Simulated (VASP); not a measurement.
ZrOs, 2 atoms in the cell. The structure is cubic, space group Pm-3m (No. 221). Conventional cell: a = 3.282 Å, b = 3.282 Å, c = 3.282 Å, α = 90.00°, β = 90.00°, γ = 90.00°. Around Zr (site symmetry m-3m) lie 8 Os at 2.84 Å. Around Os (site symmetry m-3m) lie 8 Zr at 2.84 Å. 

```yaml
Program: VASP 6.6.1
Task: single point
Functional: PBE
Potentials_or_basis: VASP PAW PBE potentials, release 64 (Zr_sv, Os)
Cutoff: 520 eV
k_mesh: 14 × 14 × 14
Occupations: gaussian, width 0.1 eV
Spin: no spin polarisation
Dipole_correction: no
Further_INCAR_settings: ALGO = Fast; EDIFF = 1e-07; NBANDS = 17
```

Potentials or basis: VASP PAW PBE potentials, release 64 (Zr_sv, Os).

The run is started by

```bash
$ cat potpaw_PBE.64/Zr_sv/POTCAR potpaw_PBE.64/Os/POTCAR > POTCAR
$ mpirun -np 1 vasp_std > vasp.out
```

Hardware: 1 thread of Intel(R) Xeon(R) Platinum 8488C (Sapphire Rapids), with other jobs on the host.

Estimate the wall time of this run.

Run time: 47 s on 1 thread of Intel(R) Xeon(R) Platinum 8488C (Sapphire Rapids) (shared host), peak memory 0.2 GiB. Counts: scf iterations 27, k points 120.
